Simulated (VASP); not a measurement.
# YbPd (Pm-3m) in VASP: notebook

The runs below take YbPd through single point, with PBEsol.

Program: VASP 6.6.1. These are calculated values, not measurements. Logs are shortened: lines on timing, memory, paths and dates and some standing lists are left out, and cuts for length are marked.

## Step 1: The crystal as given

The structure is cubic, space group Pm-3m (No. 221). Conventional cell: a = 3.377 Å, b = 3.377 Å, c = 3.377 Å, α = 90.00°, β = 90.00°, γ = 90.00°. Yb (site symmetry m-3m) is surrounded by 8 Pd at 2.92 Å. Pd (site symmetry m-3m) has 8 Yb at 2.92 Å as nearest neighbours.

## Step 2: Single point, PBEsol

INCAR

```
PREC = Accurate ; ENCUT = 520
EDIFF = 1E-6 ; ISMEAR = -1
SIGMA = 0.1 ; LREAL = False
LASPH = True ; NELM = 60
ALGO = Normal ; ISIF = 2
LWAVE = False ; LCHARG = False
GGA = PS ; NBANDS = 24
```

KPOINTS

```
regular mesh
0
Gamma
  8 8 8
```

POSCAR

```
YbPd
1.0
    3.3766333167      0.0000000000      0.0000000000
    0.0000000000      3.3766333167      0.0000000000
    0.0000000000      0.0000000000      3.3766333167
Yb Pd
1 1
Direct
    0.5000000000      0.5000000000      0.5000000000
    0.0000000000      0.0000000000      0.0000000000
```

Potentials or basis: VASP PAW PBE potentials, release 64 (Yb, Pd).

Launch:

```bash
$ cat potpaw_PBE.64/Yb/POTCAR potpaw_PBE.64/Pd/POTCAR > POTCAR
$ mpirun -np 1 vasp_std > vasp.out
```

OUTCAR:

```text
PREC = Accurate
   ENCUT = 520
   EDIFF = 1E-6
   ISMEAR = -1
   LREAL = False
   LASPH = True
   NELM = 60
   ISIF = 2
   GGA = PS

 ion  position               nearest neighbor table
   1  0.500  0.500  0.500-   2 2.92   2 2.92   2 2.92   2 2.92   2 2.92   2 2.92   2 2.92   2 2.92

   2  0.000  0.000  0.000-   1 2.92   1 2.92   1 2.92   1 2.92   1 2.92   1 2.92   1 2.92   1 2.92

  LATTYP: Found a simple cubic cell.
 ALAT       =     3.3766333167

  Lattice vectors:

 A1 = (   3.3766333167,   0.0000000000,   0.0000000000)
 A2 = (   0.0000000000,   3.3766333167,   0.0000000000)
 A3 = (   0.0000000000,   0.0000000000,   3.3766333167)

Analysis of symmetry for initial positions (statically):
=====================================================================
 Subroutine PRICEL returns:
 Original cell was already a primitive cell.

 Routine SETGRP: Setting up the symmetry group for a
 simple cubic supercell.

 Subroutine GETGRP returns: Found 48 space group operations
 (whereof 48 operations were pure point group operations)
 out of a pool of 48 trial point group operations.

The static configuration has the point symmetry O_h .

Analysis of symmetry for dynamics (positions and initial velocities):
=====================================================================
 Subroutine PRICEL returns:
 Original cell was already a primitive cell.

 Routine SETGRP: Setting up the symmetry group for a
 simple cubic supercell.

 Subroutine GETGRP returns: Found 48 space group operations
 (whereof 48 operations were pure point group operations)
 out of a pool of 48 trial point group operations.

The dynamic configuration has the point symmetry O_h .

 Subroutine INISYM returns: Found 48 space group operations
 (whereof 48 operations are pure point group operations),
 and found     1 'primitive' translations

----------------------------------------------------------------------------------------

                                     Primitive cell

  volume of cell :      38.4992

  direct lattice vectors                    reciprocal lattice vectors
     3.376633317  0.000000000  0.000000000     0.296152974  0.000000000  0.000000000
     0.000000000  3.376633317  0.000000000     0.000000000  0.296152974  0.000000000
     0.000000000  0.000000000  3.376633317     0.000000000  0.000000000  0.296152974

  length of vectors
     3.376633317  3.376633317  3.376633317     0.296152974  0.296152974  0.296152974

  position of ions in fractional coordinates (direct lattice)
     0.500000000  0.500000000  0.500000000
     0.000000000  0.000000000  0.000000000

  ion indices of the primitive-cell ions
   primitive index   ion index
                 1           1
                 2           2

----------------------------------------------------------------------------------------

 KPOINTS: regular mesh

Automatic generation of k-mesh.
 Grid dimensions read from file:
 generate k-points for:    8    8    8

 Generating k-lattice:

  Cartesian coordinates                     Fractional coordinates (reciprocal lattice)
     0.037019122  0.000000000  0.000000000     0.125000000  0.000000000  0.000000000
     0.000000000  0.037019122  0.000000000     0.000000000  0.125000000  0.000000000
     0.000000000  0.000000000  0.037019122     0.000000000  0.000000000  0.125000000

  Length of vectors
     0.037019122  0.037019122  0.037019122

  Shift w.r.t. Gamma in fractional coordinates (k-lattice)
     0.000000000  0.000000000  0.000000000

 Subroutine IBZKPT returns following result:
 ===========================================

 Found     35 irreducible k-points:

 Following reciprocal coordinates:
            Coordinates               Weight
  0.000000  0.000000  0.000000      1.000000
  0.125000  0.000000  0.000000      6.000000
  0.250000  0.000000  0.000000      6.000000
  0.375000  0.000000  0.000000      6.000000
  0.500000  0.000000  0.000000      3.000000
  0.125000  0.125000  0.000000     12.000000
[... 16 lines left out ...]
  0.375000  0.375000  0.125000     24.000000
  0.500000  0.375000  0.125000     24.000000
 [... further k-points ...]
   k-points           NKPTS =     35   k-points in BZ     NKDIM =     35   number of bands    NBANDS=     24
   number of dos      NEDOS =    301   number of ions     NIONS =      2
   total plane-waves  NPLWV =  21952
   dimension x,y,z NGX =    28 NGY =   28 NGZ =   28
   dimension x,y,z NGXF=    56 NGYF=   56 NGZF=   56
   ions per type =               1   1
   NGX,Y,Z   is equivalent  to a cutoff of  13.79, 13.79, 13.79 a.u.
   NGXF,Y,Z  is equivalent  to a cutoff of  27.57, 27.57, 27.57 a.u.
 SYSTEM =  unknown system
   PREC   = accura    normal or accurate (medium, high low for compatibility)
   ISTART =      0    job   : 0-new  1-cont  2-samecut
   ICHARG =      2    charge: 1-file 2-atom 10-const
   ISPIN  =      1    spin polarized calculation?
   LNONCOLLINEAR =      F non collinear calculations
   LSORBIT =      F    spin-orbit coupling
   LASPH  =      T    aspherical Exc in radial PAW
   ENCUT  =  520.0 eV  38.22 Ry    6.18 a.u.   6.28  6.28  6.28*2*pi/ulx,y,z
   NELM   =     60;   NELMIN=  2; NELMDL= -5     # of ELM steps
   EDIFF  = 0.1E-05   stopping-criterion for ELM
   LREAL  =      F    real-space projection
   EDIFFG = 0.1E-04   stopping-criterion for IOM
   NSW    =      0    number of steps for IOM
   IBRION =     -1    ionic relax: 0-MD 1-quasi-New 2-CG
   NFREE  =      0    steps in history (QN), initial steepest desc. (CG)
   ISIF   =      2    stress and relaxation
   ISYM   =      2    0-nonsym 1-usesym 2-fastsym
   POTIM  = 0.5000    time-step for ionic-motion
   TEBEG  =    0.0;   TEEND  =   0.0 temperature during run
   PSTRESS=    0.0 pullay stress
   NELECT =      34.0000    total number of electrons
   NUPDOWN=      -1.0000    fix difference up-down
   EMIN   =  10.00;   EMAX   =-10.00  energy-range for DOS
   EFERMI =   0.00;   METHOD = LEGACY
   ISMEAR =    -1;   SIGMA  =   0.10  broadening in eV -4-tet -1-fermi 0-gaus
   EFERMI_NEDOS =   21; number of points for ismear=-14 and -15
   IALGO  =     38    algorithm
   IMIX   =      4    mixing-type and parameters
     AMIX     =   0.40;   BMIX     =  1.00
     AMIX_MAG =   1.60;   BMIX_MAG =  1.00
  volume/ion in A,a.u.               =      19.25       129.90
  Fermi-wavevector in a.u.,A,eV,Ry     =   1.570666  2.968129 33.565469  2.466992
  Thomas-Fermi vector in A             =   2.672365
   LORBIT       =      0    0 simple, 1 ext, 2 COOP (PROOUT), +10 PAW based schemes
   GGA     = PS    functional components
   LHFCALC =     F    Hartree Fock is set to
   AEXX    =    0.0000 exact exchange contribution
   IVDW    =     0    specifies the selected vdW correction
   LEPSILON=     F    determine dielectric tensor
   LRPA    =     F    only Hartree local field effects (RPA)
 non-spin polarized calculation
  energy-cutoff  :      520.00
  volume of cell :       38.50
 maximum number of plane-waves:      1064
 NGX is ok and might be reduce to    28
   NGX = 13   NGY = 13   NGZ = 13

 number of electron      34.0000006 magnetization

 Free energy of the ion-electron system (eV)
  ---------------------------------------------------
  ext. energy  EPLUGINS =         0.00000000
  ---------------------------------------------------
  free energy    TOTEN  =       -11.43178323 eV

  energy without entropy =      -11.27751670  energy(sigma->0) =      -11.35464996

 E-fermi :   5.5199     XC(G=0): -12.2906

 val. band max:        5.4926377498   @ k =   0.5000   0.0000   0.0000
 cond. band min:       5.5274704908   @ k =   0.5000   0.2500   0.2500
 fundamental gap:      0.0348327410
 Fermi energy:         5.5199169647

 k-point     1 :       0.0000    0.0000    0.0000
  band No.  band energies     occupation
      1     -45.8169      2.00000
      2     -17.9149      2.00000
      3     -17.9149      2.00000
      4     -17.9149      2.00000
      5      -1.0144      2.00000
      6       1.2281      2.00000
[... 16 lines left out ...]
     23      13.8032      0.00000
     24      13.8032      0.00000

 k-point     2 :       0.1250    0.0000    0.0000
  band No.  band energies     occupation
      1     -45.8138      2.00000
      2     -17.9898      2.00000
      3     -17.9104      2.00000
      4     -17.9104      2.00000
      5      -0.7042      2.00000
      6       1.3032      2.00000
[... 16 lines left out ...]
     23      13.0545      0.00000
     24      15.5123      0.00000

 k-point     3 :       0.2500    0.0000    0.0000
  band No.  band energies     occupation
      1     -45.8064      2.00000
      2     -18.1657      2.00000
      3     -17.8996      2.00000
      4     -17.8996      2.00000
      5       0.1553      2.00000
      6       1.4972      2.00000
[... 16 lines left out ...]
     23      12.7803      0.00000
     24      17.6005      0.00000

 k-point     4 :       0.3750    0.0000    0.0000
  band No.  band energies     occupation
      1     -45.7990      2.00000
      2     -18.3352      2.00000
      3     -17.8887      2.00000
      4     -17.8887      2.00000
      5       1.3153      2.00000
      6       1.7132      2.00000
[... 16 lines left out ...]
     23      13.2748      0.00000
     24      18.8763      0.00000

 k-point     5 :       0.5000    0.0000    0.0000
  band No.  band energies     occupation
      1     -45.7960      2.00000
      2     -18.4036      2.00000
      3     -17.8842      2.00000
      4     -17.8842      2.00000
      5       1.8107      2.00000
      6       1.9369      2.00000
[... 451 lines left out ...]
 k-point    22 :       0.5000    0.2500    0.1250
  band No.  band energies     occupation
      1     -45.7838      2.00000
      2     -18.3504      2.00000
      3     -18.0980      2.00000
      4     -17.9256      2.00000
      5       1.6371      2.00000
      6       1.7713      2.00000
[... 16 lines left out ...]
     23      14.4687      0.00000
     24      16.8718      0.00000

 k-point    23 :       0.3750    0.3750    0.1250
  band No.  band energies     occupation
      1     -45.7799      2.00000
      2     -18.2659      2.00000
      3     -18.2535      2.00000
      4     -17.9154      2.00000
      5       1.4280      2.00000
      6       1.6517      2.00000
[... 16 lines left out ...]
     23      14.6527      0.00000
     24      15.9855      0.00000

 k-point    24 :       0.5000    0.3750    0.1250
  band No.  band energies     occupation
      1     -45.7771      2.00000
      2     -18.3217      2.00000
      3     -18.2487      2.00000
      4     -17.9084      2.00000
      5       1.3970      2.00000
      6       1.5497      2.00000
[... 16 lines left out ...]
     23      14.5006      0.00000
     24      16.0743      0.00000

 [... further k-points ...]
[... 5 lines left out ...]
  --------------------------------------------------------------------------------------
  -------------------------------------------------------------------------------------
  Total        0.9683323      0.9683323      0.9683323     -0.0000000      0.0000000      0.0000000
  in kB       40.2979822     40.2979822     40.2979822     -0.0000000      0.0000000      0.0000000
  external PRESSURE =      40.2979822 kB  Pullay stress =       0.0000000 kB

 VOLUME and BASIS-vectors are now :
 -----------------------------------------------------------------------------
  energy-cutoff  :      520.00
  volume of cell :       38.50
      direct lattice vectors                 reciprocal lattice vectors
     3.376633317  0.000000000  0.000000000     0.296152974  0.000000000  0.000000000
     0.000000000  3.376633317  0.000000000     0.000000000  0.296152974  0.000000000
     0.000000000  0.000000000  3.376633317     0.000000000  0.000000000  0.296152974

 POSITION                                       TOTAL-FORCE (eV/Angst)
 -----------------------------------------------------------------------------------
      1.68832      1.68832      1.68832         0.000000      0.000000      0.000000
      0.00000      0.00000      0.00000         0.000000      0.000000      0.000000
 -----------------------------------------------------------------------------------
    total drift:                                0.000000      0.000000      0.000000

  FREE ENERGIE OF THE ION-ELECTRON SYSTEM (eV)
  ---------------------------------------------------
  free  energy   TOTEN  =       -11.4317832291 eV

  energy  without entropy=      -11.2775167004  energy(sigma->0) =      -11.35464996
```

It took 46 s on 1 thread of Intel Xeon Platinum 8488C (Sapphire Rapids), shared host; peak memory 0.19 GiB.

What came out:

* Free energy: -11.4318 eV
* Pressure: 4.0 GPa
* Band gap on the k mesh: none (metal or under the smearing width)

Caveat: the PAW data sets were made with another functional, which shifts forces and pressure a little; without U or exact exchange the f levels are misplaced, which can shift volumes. Spin-orbit coupling is left out, which matters for the levels of Yb.

## Step 3: Single point, PBEsol

This run uses another cell than the first one, of 19.86 Å³/atom, 1.032 times its volume.

INCAR

```
PREC = Accurate
ENCUT = 520
EDIFF = 1E-6
ISMEAR = -1
SIGMA = 0.1
LREAL = F
LASPH = T
NELM = 100
ALGO = Normal
ISIF = 2
LWAVE = F
LCHARG = F
GGA = PS
NBANDS = 24
```

KPOINTS is that of step 2.

POSCAR

```
YbPd
1.0
    3.4121794375      0.0000000000      0.0000000000
    0.0000000000      3.4121794375      0.0000000000
    0.0000000000      0.0000000000      3.4121794375
Yb Pd
1 1
Direct
    0.5000000000      0.5000000000      0.5000000000
    0.0000000000      0.0000000000      0.0000000000
```

Potentials or basis: VASP PAW PBE potentials, release 64 (Yb, Pd).

Launch:

```bash
$ cat potpaw_PBE.64/Yb/POTCAR potpaw_PBE.64/Pd/POTCAR > POTCAR
$ mpirun -np 1 vasp_std > vasp.out
```

It took 56 s on 1 thread of Intel Xeon Platinum 8488C (Sapphire Rapids), shared host; peak memory 0.19 GiB.

It converged, with:

```
Free energy            : -11.4551 eV
Pressure               : 1.5 GPa
Band gap on the k mesh : none (metal or under the smearing width)
```

Levels at points of the mesh, in eV from the Fermi level:
```csv
k point,band 13,band 14,band 15,band 16,band 17,band 18,band 19,band 20,band 21,band 22
"(0.00, 0.00, 0.00)",-0.46,-0.44,-0.44,-0.44,-0.40,2.74,2.74,7.45,7.45,7.45
"(0.50, 0.00, 0.00)",-0.39,-0.35,-0.30,-0.30,-0.26,-0.07,1.53,3.41,3.41,6.80
"(0.50, 0.50, 0.00)",-0.45,-0.45,-0.37,-0.35,-0.24,1.78,1.78,3.15,6.31,6.31
"(0.50, 0.50, 0.50)",-0.46,-0.43,-0.43,-0.43,-0.38,-0.38,-0.38,4.93,8.83,8.83
```

Caveat: the PAW data sets were made with another functional, which shifts forces and pressure a little; without U or exact exchange the f levels are misplaced, which can shift volumes.
